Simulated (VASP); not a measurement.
# La3PbC (Pm-3m) in VASP: further runs

The runs below take La3PbC through single point, with LDA.

All numbers are computed with VASP 6.6.1; they aren't measurements. Logs are shortened: lines on timing, memory, paths and dates and some standing lists are left out, and cuts for length are marked.

### 1 The cell of the first run

The structure is cubic, space group Pm-3m (No. 221). The conventional cell has a = 5.086 Å, b = 5.086 Å, c = 5.086 Å, α = 90.00°, β = 90.00°, γ = 90.00°. La (site symmetry 4/mmm) has 2 C at 2.54 Å within 3.4 Å. Within 4.7 Å of Pb (site symmetry m-3m) lie 12 La at 3.60 Å and 8 C at 4.40 Å. C (site symmetry m-3m) has 6 La at 2.54 Å within 3.4 Å.

### 2 Single point, LDA

Input file INCAR:

```
SYSTEM = La3PbC
PREC = Accurate
ENCUT = 520
EDIFF = 1E-6
ISMEAR = 1
SIGMA = 0.1
LREAL = .False.
LASPH = .True.
NELM = 100
ALGO = Normal
ISIF = 2
LWAVE = .False.
LCHARG = .True.
LELF = .True.
LVHAR = .True.
NBANDS = 34
```

Input file KPOINTS:

```
regular mesh
0
Gamma
  5 5 5
  0 0 0
```

Input file POSCAR:

```
La3PbC
1.0
    5.0860253830      0.0000000000      0.0000000000
    0.0000000000      5.0860253830      0.0000000000
    0.0000000000      0.0000000000      5.0860253830
La Pb C
3 1 1
Direct
    0.5000000000      0.0000000000      0.5000000000
    0.0000000000      0.5000000000      0.5000000000
    0.5000000000      0.5000000000      0.0000000000
    0.0000000000      0.0000000000      0.0000000000
    0.5000000000      0.5000000000      0.5000000000
```

Potentials or basis: VASP PAW LDA potentials, release 64 (La, Pb_d, C).

Run with:

```
$ cat potpaw_LDA.64/La/POTCAR potpaw_LDA.64/Pb_d/POTCAR potpaw_LDA.64/C/POTCAR > POTCAR
$ mpirun -np 1 vasp_std > vasp.out
```

OUTCAR:

```text
SYSTEM = La3PbC
   PREC = Accurate
   ENCUT = 520
   EDIFF = 1E-6
   ISMEAR = 1
   LREAL = .False.
   LASPH = .True.
   NELM = 100
   ISIF = 2

 ion  position               nearest neighbor table
   1  0.500  0.000  0.500-   5 2.54   5 2.54   4 3.60   2 3.60   3 3.60   4 3.60   2 3.60   3 3.60
                             3 3.60   3 3.60   2 3.60   4 3.60   4 3.60   2 3.60
   2  0.000  0.500  0.500-   5 2.54   5 2.54   4 3.60   1 3.60   3 3.60   4 3.60   1 3.60   4 3.60
                             4 3.60   1 3.60   3 3.60   3 3.60   3 3.60   1 3.60
   3  0.500  0.500  0.000-   5 2.54   5 2.54   4 3.60   1 3.60   1 3.60   2 3.60   2 3.60   1 3.60
                             4 3.60   1 3.60   2 3.60   4 3.60   2 3.60   4 3.60
   4  0.000  0.000  0.000-   1 3.60   2 3.60   3 3.60   1 3.60   2 3.60   2 3.60   3 3.60   2 3.60
                             1 3.60   3 3.60   1 3.60   3 3.60
   5  0.500  0.500  0.500-   1 2.54   2 2.54   3 2.54   3 2.54   1 2.54   2 2.54

  LATTYP: Found a simple cubic cell.
 ALAT       =     5.0860253830

  Lattice vectors:

 A1 = (   5.0860253830,   0.0000000000,   0.0000000000)
 A2 = (   0.0000000000,   5.0860253830,   0.0000000000)
 A3 = (   0.0000000000,   0.0000000000,   5.0860253830)

Analysis of symmetry for initial positions (statically):
=====================================================================
 Subroutine PRICEL returns:
 Original cell was already a primitive cell.

 Routine SETGRP: Setting up the symmetry group for a
 simple cubic supercell.

 Subroutine GETGRP returns: Found 48 space group operations
 (whereof 48 operations were pure point group operations)
 out of a pool of 48 trial point group operations.

The static configuration has the point symmetry O_h .

Analysis of symmetry for dynamics (positions and initial velocities):
=====================================================================
 Subroutine PRICEL returns:
 Original cell was already a primitive cell.

 Routine SETGRP: Setting up the symmetry group for a
 simple cubic supercell.

 Subroutine GETGRP returns: Found 48 space group operations
 (whereof 48 operations were pure point group operations)
 out of a pool of 48 trial point group operations.

The dynamic configuration has the point symmetry O_h .

 Subroutine INISYM returns: Found 48 space group operations
 (whereof 48 operations are pure point group operations),
 and found     1 'primitive' translations
[... 85 lines left out ...]
   NELM   =    100;   NELMIN=  2; NELMDL= -5     # of ELM steps
   EDIFF  = 0.1E-05   stopping-criterion for ELM
   LREAL  =      F    real-space projection
   EDIFFG = 0.1E-04   stopping-criterion for IOM
   NSW    =      0    number of steps for IOM
   IBRION =     -1    ionic relax: 0-MD 1-quasi-New 2-CG
   NFREE  =      0    steps in history (QN), initial steepest desc. (CG)
   ISIF   =      2    stress and relaxation
   ISYM   =      2    0-nonsym 1-usesym 2-fastsym
   POTIM  = 0.5000    time-step for ionic-motion
   TEBEG  =    0.0;   TEEND  =   0.0 temperature during run
   PSTRESS=    0.0 pullay stress
   NELECT =      51.0000    total number of electrons
   NUPDOWN=      -1.0000    fix difference up-down
   EMIN   =  10.00;   EMAX   =-10.00  energy-range for DOS
   EFERMI =   0.00;   METHOD = LEGACY
   ISMEAR =     1;   SIGMA  =   0.10  broadening in eV -4-tet -1-fermi 0-gaus
   EFERMI_NEDOS =   21; number of points for ismear=-14 and -15
   IALGO  =     38    algorithm
   IMIX   =      4    mixing-type and parameters
     AMIX     =   0.40;   BMIX     =  1.00
     AMIX_MAG =   1.60;   BMIX_MAG =  1.00
  volume/ion in A,a.u.               =      26.31       177.57
  Fermi-wavevector in a.u.,A,eV,Ry     =   1.193676  2.255720 19.386421  1.424862
  Thomas-Fermi vector in A             =   2.329684
   LORBIT       =      0    0 simple, 1 ext, 2 COOP (PROOUT), +10 PAW based schemes
   GGA     = CA    functional components
   LHFCALC =     F    Hartree Fock is set to
   AEXX    =    0.0000 exact exchange contribution
   IVDW    =     0    specifies the selected vdW correction
   LEPSILON=     F    determine dielectric tensor
   LRPA    =     F    only Hartree local field effects (RPA)
 non-spin polarized calculation
 Methfessel and Paxton  Order N= 1 SIGMA  =   0.10
  energy-cutoff  :      520.00
  volume of cell :      131.56
 maximum number of plane-waves:      3575
 NGX is ok and might be reduce to    40
   NGX = 19   NGY = 19   NGZ = 19

 number of electron      51.0000000 magnetization

 Free energy of the ion-electron system (eV)
  ---------------------------------------------------
  ext. energy  EPLUGINS =         0.00000000
  ---------------------------------------------------
  free energy    TOTEN  =       -33.23245871 eV

  energy without entropy =      -33.23310260  energy(sigma->0) =      -33.23267334

 E-fermi :   8.6158     XC(G=0): -10.5187

 val. band max:        8.5636424537   @ k =   0.0000   0.0000   0.0000
 cond. band min:       8.6526469910   @ k =   0.0000   0.0000   0.0000
 fundamental gap:      0.0890045373
 Fermi energy:         8.6158213494

 k-point     1 :       0.0000    0.0000    0.0000
  band No.  band energies     occupation
      1     -23.8141      2.00000
      2     -23.4715      2.00000
      3     -23.4715      2.00000
      4      -8.2657      2.00000
      5      -8.2657      2.00000
      6      -8.2657      2.00000
[... 359 lines left out ...]
     33      10.6375      0.00000
     34      10.6682      0.00000

------------------------ aborting loop because EDIFF is reached ----------------------------------------

  FORCE on cell =-STRESS in cart. coord.  units (eV):
  Direction    XX          YY          ZZ          XY          YZ          ZX
  --------------------------------------------------------------------------------------
  -------------------------------------------------------------------------------------
  Total        1.1851845      1.1851845      1.1851845      0.0000000      0.0000000      0.0000000
  in kB       14.4331445     14.4331445     14.4331445      0.0000000      0.0000000      0.0000000
  external PRESSURE =      14.4331445 kB  Pullay stress =       0.0000000 kB

 VOLUME and BASIS-vectors are now :
 -----------------------------------------------------------------------------
  energy-cutoff  :      520.00
  volume of cell :      131.56
      direct lattice vectors                 reciprocal lattice vectors
     5.086025383  0.000000000  0.000000000     0.196617186  0.000000000  0.000000000
     0.000000000  5.086025383  0.000000000     0.000000000  0.196617186  0.000000000
     0.000000000  0.000000000  5.086025383     0.000000000  0.000000000  0.196617186

 POSITION                                       TOTAL-FORCE (eV/Angst)
 -----------------------------------------------------------------------------------
      2.54301      0.00000      2.54301         0.000000      0.000000      0.000000
      0.00000      2.54301      2.54301         0.000000      0.000000      0.000000
      2.54301      2.54301      0.00000         0.000000      0.000000      0.000000
      0.00000      0.00000      0.00000         0.000000      0.000000      0.000000
      2.54301      2.54301      2.54301         0.000000      0.000000      0.000000
 -----------------------------------------------------------------------------------
    total drift:                                0.000000     -0.000000     -0.000000

  FREE ENERGIE OF THE ION-ELECTRON SYSTEM (eV)
  ---------------------------------------------------
  free  energy   TOTEN  =       -33.2324587097 eV

  energy  without entropy=      -33.2331026042  energy(sigma->0) =      -33.23267334
```

OSZICAR:

```text
N       E                     dE             d eps       ncg     rms          rms(c)
DAV:   1     0.657602314269E+03    0.65760E+03   -0.18347E+04   680   0.217E+03
DAV:   2     0.136860028415E+03   -0.52074E+03   -0.50522E+03   936   0.417E+02
DAV:   3    -0.136168706509E+02   -0.15048E+03   -0.14725E+03  1048   0.264E+02
DAV:   4    -0.362384581923E+02   -0.22622E+02   -0.21574E+02  1252   0.968E+01
DAV:   5    -0.385193066802E+02   -0.22808E+01   -0.22587E+01  1304   0.341E+01    0.115E+01
DAV:   6    -0.334890916459E+02    0.50302E+01   -0.46912E+01  1256   0.291E+01    0.590E+00
DAV:   7    -0.332930831336E+02    0.19601E+00   -0.69886E+00  1328   0.188E+01    0.235E+00
DAV:   8    -0.332286788223E+02    0.64404E-01   -0.63604E-01  1304   0.688E+00    0.706E-01
DAV:   9    -0.332317320598E+02   -0.30532E-02   -0.86415E-02  1360   0.259E+00    0.368E-01
DAV:  10    -0.332321925317E+02   -0.46047E-03   -0.17609E-02  1360   0.132E+00    0.162E-01
DAV:  11    -0.332324855510E+02   -0.29302E-03   -0.44780E-03  1248   0.979E-01    0.846E-02
DAV:  12    -0.332324427750E+02    0.42776E-04   -0.12502E-03  1296   0.374E-01    0.185E-02
DAV:  13    -0.332324555966E+02   -0.12822E-04   -0.28872E-04  1344   0.144E-01    0.126E-02
DAV:  14    -0.332324580860E+02   -0.24894E-05   -0.50754E-05  1320   0.531E-02    0.785E-03
DAV:  15    -0.332324586987E+02   -0.61270E-06   -0.13258E-05  1024   0.433E-02    0.224E-03
DAV:  16    -0.332324587097E+02   -0.10979E-07   -0.29984E-06   760   0.224E-02
   1 F= -.33232459E+02 E0= -.33232673E+02  d E =0.643895E-03
```

stdout:

```text
POSCAR found type information on POSCAR LaPbC
 POSCAR found :  3 types and       5 ions
 scaLAPACK will be used
 LDA part: xc-table for (Slater(with rela. corr.)+CA(PZ))
 , standard interpolation
 POSCAR, INCAR and KPOINTS ok, starting setup
 FFT: planning ... GRIDC
 FFT: planning ... GRID_SOFT
 FFT: planning ... GRID
 WAVECAR not read
 entering main loop
```

It took 46 s on 1 thread of AMD EPYC 9R45 (Zen 5), shared host; peak memory 0.19 GiB.

What came out:

- Free energy: -33.2325 eV
- Pressure: 1.4 GPa
- Band gap on the k mesh: zero (an odd number of electrons rules out a gap without spin polarisation)

Caveat: spin-orbit coupling is left out, which moves the levels of the heavy elements.

### 3 Single point, LDA

This run uses another cell than the first one, of 26.85 Å³/atom.

Input file INCAR:

```
SYSTEM = La3PbC
PREC     = Accurate       ! precision mode
ENCUT    = 520            ! plane-wave cutoff, eV
EDIFF    = 1E-7           ! SCF threshold, eV
ISMEAR   = 1              ! smearing method
SIGMA    = 0.1            ! smearing width, eV
LREAL    = .FALSE.        ! projectors in reciprocal space
LASPH    = .TRUE.         ! aspherical terms in the spheres
NELM     = 100            ! most SCF steps
ALGO     = Normal         ! electronic algorithm
ISIF     = 2              ! what is computed and relaxed
LWAVE    = .FALSE.        ! write WAVECAR
LCHARG   = .TRUE.         ! write CHGCAR
GGA      = CA             ! functional
LELF     = .TRUE.         ! ELF
LVHAR    = .TRUE.       
NBANDS   = 34             ! bands
```

Input file KPOINTS:

```
Automatic mesh
0
G
  5 5 5
  0 0 0
```

Edit POSCAR of step 2 so:

```diff
@@ -2,5 +2,5 @@
 1.0
-    5.0860253830      0.0000000000      0.0000000000
-    0.0000000000      5.0860253830      0.0000000000
-    0.0000000000      0.0000000000      5.0860253830
+    5.1203914619      0.0000000000      0.0000000000
+    0.0000000000      5.1203914619      0.0000000000
+    0.0000000000      0.0000000000      5.1203914619
 La Pb C
```

Potentials or basis: VASP PAW LDA potentials, release 64 (La, Pb_d, C).

Run with:

```
$ cat potpaw_LDA.64/La/POTCAR potpaw_LDA.64/Pb_d/POTCAR potpaw_LDA.64/C/POTCAR > POTCAR
$ mpirun -np 1 vasp_std > vasp.out
```

OUTCAR:

```text
SYSTEM = La3PbC
   PREC = Accurate
   ENCUT = 520
   EDIFF = 1E-7
   ISMEAR = 1
   LREAL = .FALSE.
   LASPH = .TRUE.
   NELM = 100
   ISIF = 2
   GGA = CA

 ion  position               nearest neighbor table
   1  0.500  0.000  0.500-   5 2.56   5 2.56   4 3.62   2 3.62   3 3.62   4 3.62   2 3.62   3 3.62
                             3 3.62   3 3.62   2 3.62   4 3.62   4 3.62   2 3.62
   2  0.000  0.500  0.500-   5 2.56   5 2.56   4 3.62   1 3.62   3 3.62   4 3.62   1 3.62   4 3.62
                             4 3.62   1 3.62   3 3.62   3 3.62   3 3.62   1 3.62
   3  0.500  0.500  0.000-   5 2.56   5 2.56   4 3.62   1 3.62   1 3.62   2 3.62   2 3.62   1 3.62
                             4 3.62   1 3.62   2 3.62   4 3.62   2 3.62   4 3.62
   4  0.000  0.000  0.000-   1 3.62   2 3.62   3 3.62   1 3.62   2 3.62   2 3.62   3 3.62   2 3.62
                             1 3.62   3 3.62   1 3.62   3 3.62
   5  0.500  0.500  0.500-   1 2.56   2 2.56   3 2.56   3 2.56   1 2.56   2 2.56

  LATTYP: Found a simple cubic cell.
 ALAT       =     5.1203914619

  Lattice vectors:

 A1 = (   5.1203914619,   0.0000000000,   0.0000000000)
 A2 = (   0.0000000000,   5.1203914619,   0.0000000000)
 A3 = (   0.0000000000,   0.0000000000,   5.1203914619)

Analysis of symmetry for initial positions (statically):
=====================================================================
 Subroutine PRICEL returns:
 Original cell was already a primitive cell.

 Routine SETGRP: Setting up the symmetry group for a
 simple cubic supercell.

 Subroutine GETGRP returns: Found 48 space group operations
 (whereof 48 operations were pure point group operations)
 out of a pool of 48 trial point group operations.

The static configuration has the point symmetry O_h .

Analysis of symmetry for dynamics (positions and initial velocities):
=====================================================================
 Subroutine PRICEL returns:
 Original cell was already a primitive cell.

 Routine SETGRP: Setting up the symmetry group for a
 simple cubic supercell.

[... 118 lines left out ...]
  Thomas-Fermi vector in A             =   2.321853
   LORBIT       =      0    0 simple, 1 ext, 2 COOP (PROOUT), +10 PAW based schemes
   GGA     = CA    functional components
   LHFCALC =     F    Hartree Fock is set to
   AEXX    =    0.0000 exact exchange contribution
   IVDW    =     0    specifies the selected vdW correction
   LEPSILON=     F    determine dielectric tensor
   LRPA    =     F    only Hartree local field effects (RPA)
 non-spin polarized calculation
 Methfessel and Paxton  Order N= 1 SIGMA  =   0.10
  energy-cutoff  :      520.00
  volume of cell :      134.25
 maximum number of plane-waves:      3695
 NGX is ok and might be reduce to    40
   NGX = 19   NGY = 19   NGZ = 19

 number of electron      51.0000003 magnetization

 Free energy of the ion-electron system (eV)
  ---------------------------------------------------
  ext. energy  EPLUGINS =         0.00000000
  ---------------------------------------------------
  free energy    TOTEN  =       -33.24508014 eV

  energy without entropy =      -33.24634495  energy(sigma->0) =      -33.24550174

 E-fermi :   8.3953     XC(G=0): -10.4294

 val. band max:        8.3390770720   @ k =   0.0000   0.0000   0.0000
 cond. band min:       8.4128802169   @ k =   0.0000   0.0000   0.0000
 fundamental gap:      0.0738031449
 Fermi energy:         8.3952804491

 k-point     1 :       0.0000    0.0000    0.0000
  band No.  band energies     occupation
      1     -24.0632      2.00000
      2     -23.7470      2.00000
      3     -23.7470      2.00000
      4      -8.4701      2.00000
      5      -8.4701      2.00000
      6      -8.4701      2.00000
[... 359 lines left out ...]
     33      10.3810     -0.00000
     34      10.3990      0.00000

------------------------ aborting loop because EDIFF is reached ----------------------------------------

  FORCE on cell =-STRESS in cart. coord.  units (eV):
  Direction    XX          YY          ZZ          XY          YZ          ZX
  --------------------------------------------------------------------------------------
  -------------------------------------------------------------------------------------
  Total        0.0111417      0.0111417      0.0111417      0.0000000      0.0000000     -0.0000000
  in kB        0.1329698      0.1329698      0.1329698      0.0000000      0.0000000     -0.0000000
  external PRESSURE =       0.1329698 kB  Pullay stress =       0.0000000 kB

 VOLUME and BASIS-vectors are now :
 -----------------------------------------------------------------------------
  energy-cutoff  :      520.00
  volume of cell :      134.25
      direct lattice vectors                 reciprocal lattice vectors
     5.120391462  0.000000000  0.000000000     0.195297568  0.000000000  0.000000000
     0.000000000  5.120391462  0.000000000     0.000000000  0.195297568  0.000000000
     0.000000000  0.000000000  5.120391462     0.000000000  0.000000000  0.195297568

 POSITION                                       TOTAL-FORCE (eV/Angst)
 -----------------------------------------------------------------------------------
      2.56020      0.00000      2.56020         0.000000      0.000000      0.000000
      0.00000      2.56020      2.56020         0.000000      0.000000      0.000000
      2.56020      2.56020      0.00000         0.000000      0.000000      0.000000
      0.00000      0.00000      0.00000         0.000000      0.000000      0.000000
      2.56020      2.56020      2.56020         0.000000      0.000000      0.000000
 -----------------------------------------------------------------------------------
    total drift:                                0.000000     -0.000000     -0.000000

  FREE ENERGIE OF THE ION-ELECTRON SYSTEM (eV)
  ---------------------------------------------------
  free  energy   TOTEN  =       -33.2450801395 eV

  energy  without entropy=      -33.2463449535  energy(sigma->0) =      -33.24550174
```

It took 51 s on 1 thread of AMD EPYC 9R45 (Zen 5), shared host; peak memory 0.19 GiB.

What came out:

```
Free energy            : -33.2451 eV
Pressure               : 0.0 GPa
Band gap on the k mesh : zero (an odd number of electrons rules out a gap without spin polarisation)
```

Caveat: spin-orbit coupling is left out, which moves the levels of the heavy elements.

[end of part 1 of 2]

The gap in the log of VASP goes by the Fermi energy; the results here count the filled bands.